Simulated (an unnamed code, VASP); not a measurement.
# LaBi (Fm-3m) in two plane-wave programs

Wanted: the spread between two codes on one cell, functional and k mesh. The cell is taken from a series of runs on this material, whose earlier steps may have relaxed, scaled, displaced or heated it; both programs get it as it stands.

Calculated with the unnamed code; plane waves, with VASP 6.6.1 beside it; PBEsol.

**1. The structure**

Symmetry: Fm-3m, No. 225, cubic system. The conventional cell has a = 6.663 Å, b = 6.663 Å, c = 6.663 Å, α = 90.00°, β = 90.00°, γ = 90.00°. Nearest to La lie 6 Bi at 3.33 Å. Nearest to Bi lie 6 La at 3.33 Å. Farther neighbours are not listed.

Structure file:

```cif
data_structure
_symmetry_space_group_name_H-M 'P 1'
_symmetry_Int_Tables_number 1
_cell_length_a 4.7116
_cell_length_b 4.7116
_cell_length_c 4.7116
_cell_angle_alpha 60.000
_cell_angle_beta 60.000
_cell_angle_gamma 60.000
_cell_volume 73.96
loop_
_atom_site_label
_atom_site_type_symbol
_atom_site_fract_x
_atom_site_fract_y
_atom_site_fract_z
_atom_site_occupancy
La1 La 0.50000 0.50000 0.50000 1
Bi2 Bi 0.00000 0.00000 0.00000 1
```

**2. The unnamed code: relaxation of cell and atoms, PBEsol**

The unnamed code runs on its PAW soft_1 files.

The relaxed volume is the usual yardstick between codes: in a stiff, nearly cubic crystal its relative difference is about their pressure difference at one cell divided by the bulk modulus.

input.yaml

```yaml
crystal:
  lattice:
    - [0.0, 3.3315977, 3.3315977]
    - [3.3315977, 0.0, 3.3315977]
    - [3.3315977, 3.3315977, 0.0]
  atoms:
    - { symbol: La, position: [0.5, 0.5, 0.5] }
    - { symbol: Bi, position: [0.0, 0.0, 0.0] }
basis:
  ecutwfc: 420
  xc_grid: 2
hamiltonian:
  xc: pbesol
  pseudopotentials: { kind: paw, paw: { folder: soft_1 }, xc_functional: pbe }
kpoints:
  mp_grid: { grid: [10, 10, 10] }
scf:
  occupations: { method: fermi_dirac, width: 0.05 }
  max_iter: 150
output:
  forces: true
  stress: true
relax:
  f_tol: 0.01
  max_steps: 60
  cell: {}
checkpoint:
  write: "../pbesol.run"
  compress: false
  write_wavefunctions: false
  write_every: 100000
```

Run with:

```console
> dft run input.yaml --threads 4 --pin off --max-ram 6594MiB --backend cpu --events-out ev --progress --plain --runs-dir out
```

Numbers of over 12 decimals in the logs are rounded to 6 here.

The log of the run:

```text
Engine: dft, aarch64-unknown-linux-gnu
Pseudopotentials: kind: paw
Pseudopotential: La, paw, valence charge 11, recommended cutoff 420 eV (normal), soft_1/La.paw
Pseudopotential: Bi, paw, valence charge 15, recommended cutoff 420 eV (normal), soft_1/Bi.paw
Functional definition: PBEsol
  exchange = pbesol_x
  correlation = pbesol_c
Crystal: 2 atoms, lattice volume = 73.958 Å³
Basis set: ecut = 420 eV, 1459 PW (Γ), exchange–correlation on 64×64×64 points (8 copies of the dense FFT grid, shifted against one another)
Bands: 17, of which v1, the nominal top of the filled ones, is band 13 counted from 1 (12 counted from 0)
Symmetry: 48 space group operations
Space group: Fm-3m (ITA 225), of the structure as read, at distance tolerance 4.2e-5 Å
k-points: 47 of 1000
Non-local potential: La, projectors of the file, l = 0: 3, l = 1: 2, l = 2: 2, l = 3: 3
Non-local potential: Bi, projectors of the file, l = 0: 2, l = 1: 2, l = 2: 2, l = 3: 1
PAW form: soft (Blöchl's): semilocal exchange-correlation on the pseudo side does not see the compensation charge
PAW frozen core: La, regenerated for the run's functional, and the local potential with it (the file was generated under x = pbe(κ = 0.804, μ = 0.219515), c = pbe(β = 0.066725))
PAW frozen core: Bi, regenerated for the run's functional, and the local potential with it (the file was generated under x = pbe(κ = 0.804, μ = 0.219515), c = pbe(β = 0.066725))
PAW one-centre angular grid: La, 590 points (default); XC on 64 Gauss nodes
PAW one-centre angular grid: Bi, 590 points (default); XC on 64 Gauss nodes
Initial density: superposition of atomic densities (chi_scale 0.1, normalization cell, long waves kept (reshape's long-wave potential 0.00 eV rms))
Initial wavefunctions: pseudopotential atomic-orbital guess
Functional: x = pbesol(κ = 0.804, μ = 0.123457), c = pbesol(β = 0.046)
SCF iter   1: F=—  HF=-18408.445503 eV  |F-HF|=—  |Δ(HF+E_count)|=         —  Δρ=3.08e-2  dr2=1.42e0  ethr=3.10e-3  ⟨swp⟩=4.1  Hψ=3395  notcnv=0
preconditioner: auto → Kerker (q_TF=auto, 2.292 Å⁻¹)  [metal: Δε(μ)=0.037 eV  Ē_g=14.539 eV  σ=0.050 eV  W_gap=0.18  n_scr=14 (ndim 8)  ℏωp=21.2 eV  f_vac=0.000  D(μ)=0.42/eV (n_scr^D=0)]
SCF iter   2: F=—  HF=-18408.084072 eV  |F-HF|=—  |Δ(HF+E_count)|=   3.61e-1  Δρ=1.51e-2  dr2=2.40e-1  ethr=3.10e-3  ⟨swp⟩=3.9  Hψ=2068  notcnv=0
SCF iter   3: F=—  HF=-18408.034146 eV  |F-HF|=—  |Δ(HF+E_count)|=   4.99e-2  Δρ=4.88e-3  dr2=1.83e-2  ethr=9.23e-4  ⟨swp⟩=3.3  Hψ=1445  notcnv=0
SCF iter   4: F=—  HF=-18408.034003 eV  |F-HF|=—  |Δ(HF+E_count)|=   1.44e-4  Δρ=1.48e-3  dr2=2.74e-3  ethr=7.05e-5  ⟨swp⟩=2.0  Hψ=1122  notcnv=0
SCF iter   5: F=—  HF=-18408.033999 eV  |F-HF|=—  |Δ(HF+E_count)|=   3.71e-6  Δρ=4.31e-4  dr2=3.02e-4  ethr=1.05e-5  ⟨swp⟩=1.0  Hψ=799  notcnv=0
SCF iter   6: F=—  HF=-18408.033967 eV  |F-HF|=—  |Δ(HF+E_count)|=   3.24e-5  Δρ=1.14e-4  dr2=1.01e-5  ethr=1.16e-6  ⟨swp⟩=2.5  Hψ=1356  notcnv=0
SCF iter   7: F=—  HF=-18408.033969 eV  |F-HF|=—  |Δ(HF+E_count)|=   1.80e-6  Δρ=2.21e-5  dr2=4.68e-7  ethr=3.89e-8  ⟨swp⟩=2.3  Hψ=1385  notcnv=0
SCF iter   8: F=-18408.033969 eV  HF=-18408.033969 eV  |F-HF|=1.90e-8  |Δ(HF+E_count)|=   2.12e-7  Δρ=5.71e-6  dr2=2.43e-8  ethr=3.85e-10  ⟨swp⟩=5.0  Hψ=3168  notcnv=0
SCF 1 converged in 8 iterations: F = -18408.033969 eV  dr2 = 2.43e-8
  greatest PAW one-centre occupation: 0.986 electrons in one spin orbital (limit 2), on the Bi atom at site 1 (counted from 0), in its partial waves of l = 2
relax step   1: F+E_penalty+E_count = -18408.03396869 eV  Δ(F+E_penalty+E_count) = +0.000e0 eV  max|allowed force component| = 3.340e-29 eV/Å  Δτ_max = 0.0000 Å  P = -2.284 GPa  Ω = 73.958 Å³  (8 SCF iters, dr2 threshold 1.00e-7 eV, accepted)
[...]
relax step   2: F+E_penalty+E_count = -18408.05367679 eV  Δ(F+E_penalty+E_count) = -1.971e-2 eV  max|allowed force component| = 3.747e-30 eV/Å  Δτ_max = 0.0000 Å  P = +1.281 GPa  Ω = 68.872 Å³  energy of the carried Pulay correction = +2.201e-4 eV  (6 SCF iters, dr2 threshold 2.00e-7 eV, accepted)
[...]
relax step   3: F+E_penalty+E_count = -18408.05988424 eV  Δ(F+E_penalty+E_count) = -6.207e-3 eV  max|allowed force component| = 4.700e-30 eV/Å  Δτ_max = 0.0000 Å  P = -0.097 GPa  Ω = 70.617 Å³  energy of the carried Pulay correction = +1.429e-4 eV  (5 SCF iters, dr2 threshold 2.00e-7 eV, accepted)
[...]
relax step   4: F+E_penalty+E_count = -18408.05992885 eV  Δ(F+E_penalty+E_count) = -4.461e-5 eV  max|allowed force component| = 4.635e-30 eV/Å  Δτ_max = 0.0000 Å  P = -0.003 GPa  Ω = 70.492 Å³  energy of the carried Pulay correction = +1.484e-4 eV  (4 SCF iters, dr2 threshold 2.33e-8 eV, accepted)
[...]
relax step   5: F+E_penalty+E_count = -18408.05978646 eV  Δ(F+E_penalty+E_count) = +1.424e-4 eV  max|allowed force component| = 3.090e-30 eV/Å  Δτ_max = 0.0000 Å  P = -0.004 GPa  Ω = 70.492 Å³  stress off target by 4.09e-3 GPa  SCF on the basis re-selected at this cell (its energy is not comparable with the rows above)  (6 SCF iters)
basis re-selected at this cell: Δ(F+E_penalty+E_count) = +1.424e-4 eV, ΔP = -0.001 GPa vs the last step (what re-selecting the basis moved, of the pressure what is left beyond the Pulay correction that the steps carried, after the strain that the cell walked since its last selection, with what the two solves' SCF thresholds leave and, on support functions, any second-order correction that the steps lacked; it is no m [...]
SCF converged after 6 iterations
Free energy (F): -18408.059786 eV
Harris-Foulkes:  -18408.059786 eV  (|F-HF|=1.09e-11)
Internal energy: -18408.057670 eV  (E = F + TS)
E sigma→0 (E₀):  -18408.058728 eV
Entropy (-TS):   -0.002116 eV (-1.058 meV/atom)
Fermi energy:    10.174847 eV
--- Per-component energies (eV) ---
  E_band       = -144.614526
  E_kinetic    = 442.707884
  E_local      = -1724.654411  (includes V_loc(G=0)·N_el)
  E_nonlocal   = 499.056246
  E_hartree    = 643.999503
  E_xc         = -291.310165
  E_vxc        = -274.693237  (∫ρ·V_xc dr)
  E_paw        = -15841.500620  (= ΣΔE_a)
  E_vpaw       = -375.030192  (= ΣTr[D̂ρ^β])
  E_aug_tail   = 0.000207  (compensation charges beyond the density's cutoff)
  E_ewald      = -2136.615144
  E_core_change = 0.258830  (= ΣΔE_core)
  E_smearing   = -0.002116  (= −TS)
  E_closure    = 0.000000  (closes the sum)
  Σ components = -18408.059786   (vs F -18408.059786, Δ=0.00e0)
--- Forces (eV/Å), atoms counted from 1 ---
  atom   1  La     0.00000000    -0.00000000    -0.00000000
  atom   2  Bi    -0.00000000     0.00000000    -0.00000000
  max |Σ_I F_I| component: 5.39e-30 eV/Å
--- Stress (GPa, compression-positive) ---
       -0.004088      -0.000000      -0.000000
       -0.000000      -0.004088      -0.000000
       -0.000000      -0.000000      -0.004088
  P = ⅓ Tr σ = -0.0041 GPa (-0.041 kbar)
--- Relaxed structure (4 steps of the walk, 4 accepted, 1 SCFs on fresh bases) ---
  F+E_penalty+E_count = -18408.05978646 eV   max|allowed force component| = 3.090e-30 eV/Å   (the final SCF, on the basis selected at the relaxed cell)
  cell:  # Å, volume = 70.4917 Å³
    - [0, 3.278706702488, 3.278706702488]
    - [3.278706702488, 0, 3.278706702488]
    - [3.278706702488, 3.278706702488, 0]
  atoms:
    - { symbol: La, position: [0.5, 0.5, 0.5] }
    - { symbol: Bi, position: [0, 0, 0] }
```

Run time: 5.2 s. Hardware: 4 threads of Arm Neoverse V1, shared host; peak memory 0.42 GiB.

Reading the cycles: dr2 is the Hartree energy of the density residual (eV), the measure of convergence; HF is the Harris–Foulkes estimate of the energy, which meets the free energy F at convergence.

(Continued in part 2 of 2.)

[Lines on the potential files, build, host, timing and source positions are cut from VASP's logs without a mark.]

[Logs are printed without paths, hosts, clocks, repeated set-up lines and the standing remarks that a program may print on its own settings, such as how far it seeks lower states.]

[Hosts, paths, dates, database ids (printed as entryN), source tags and the programs' standing remarks are cut or masked in the printed files.]

[VASP runs that did not converge can be left out without a line of their own.]
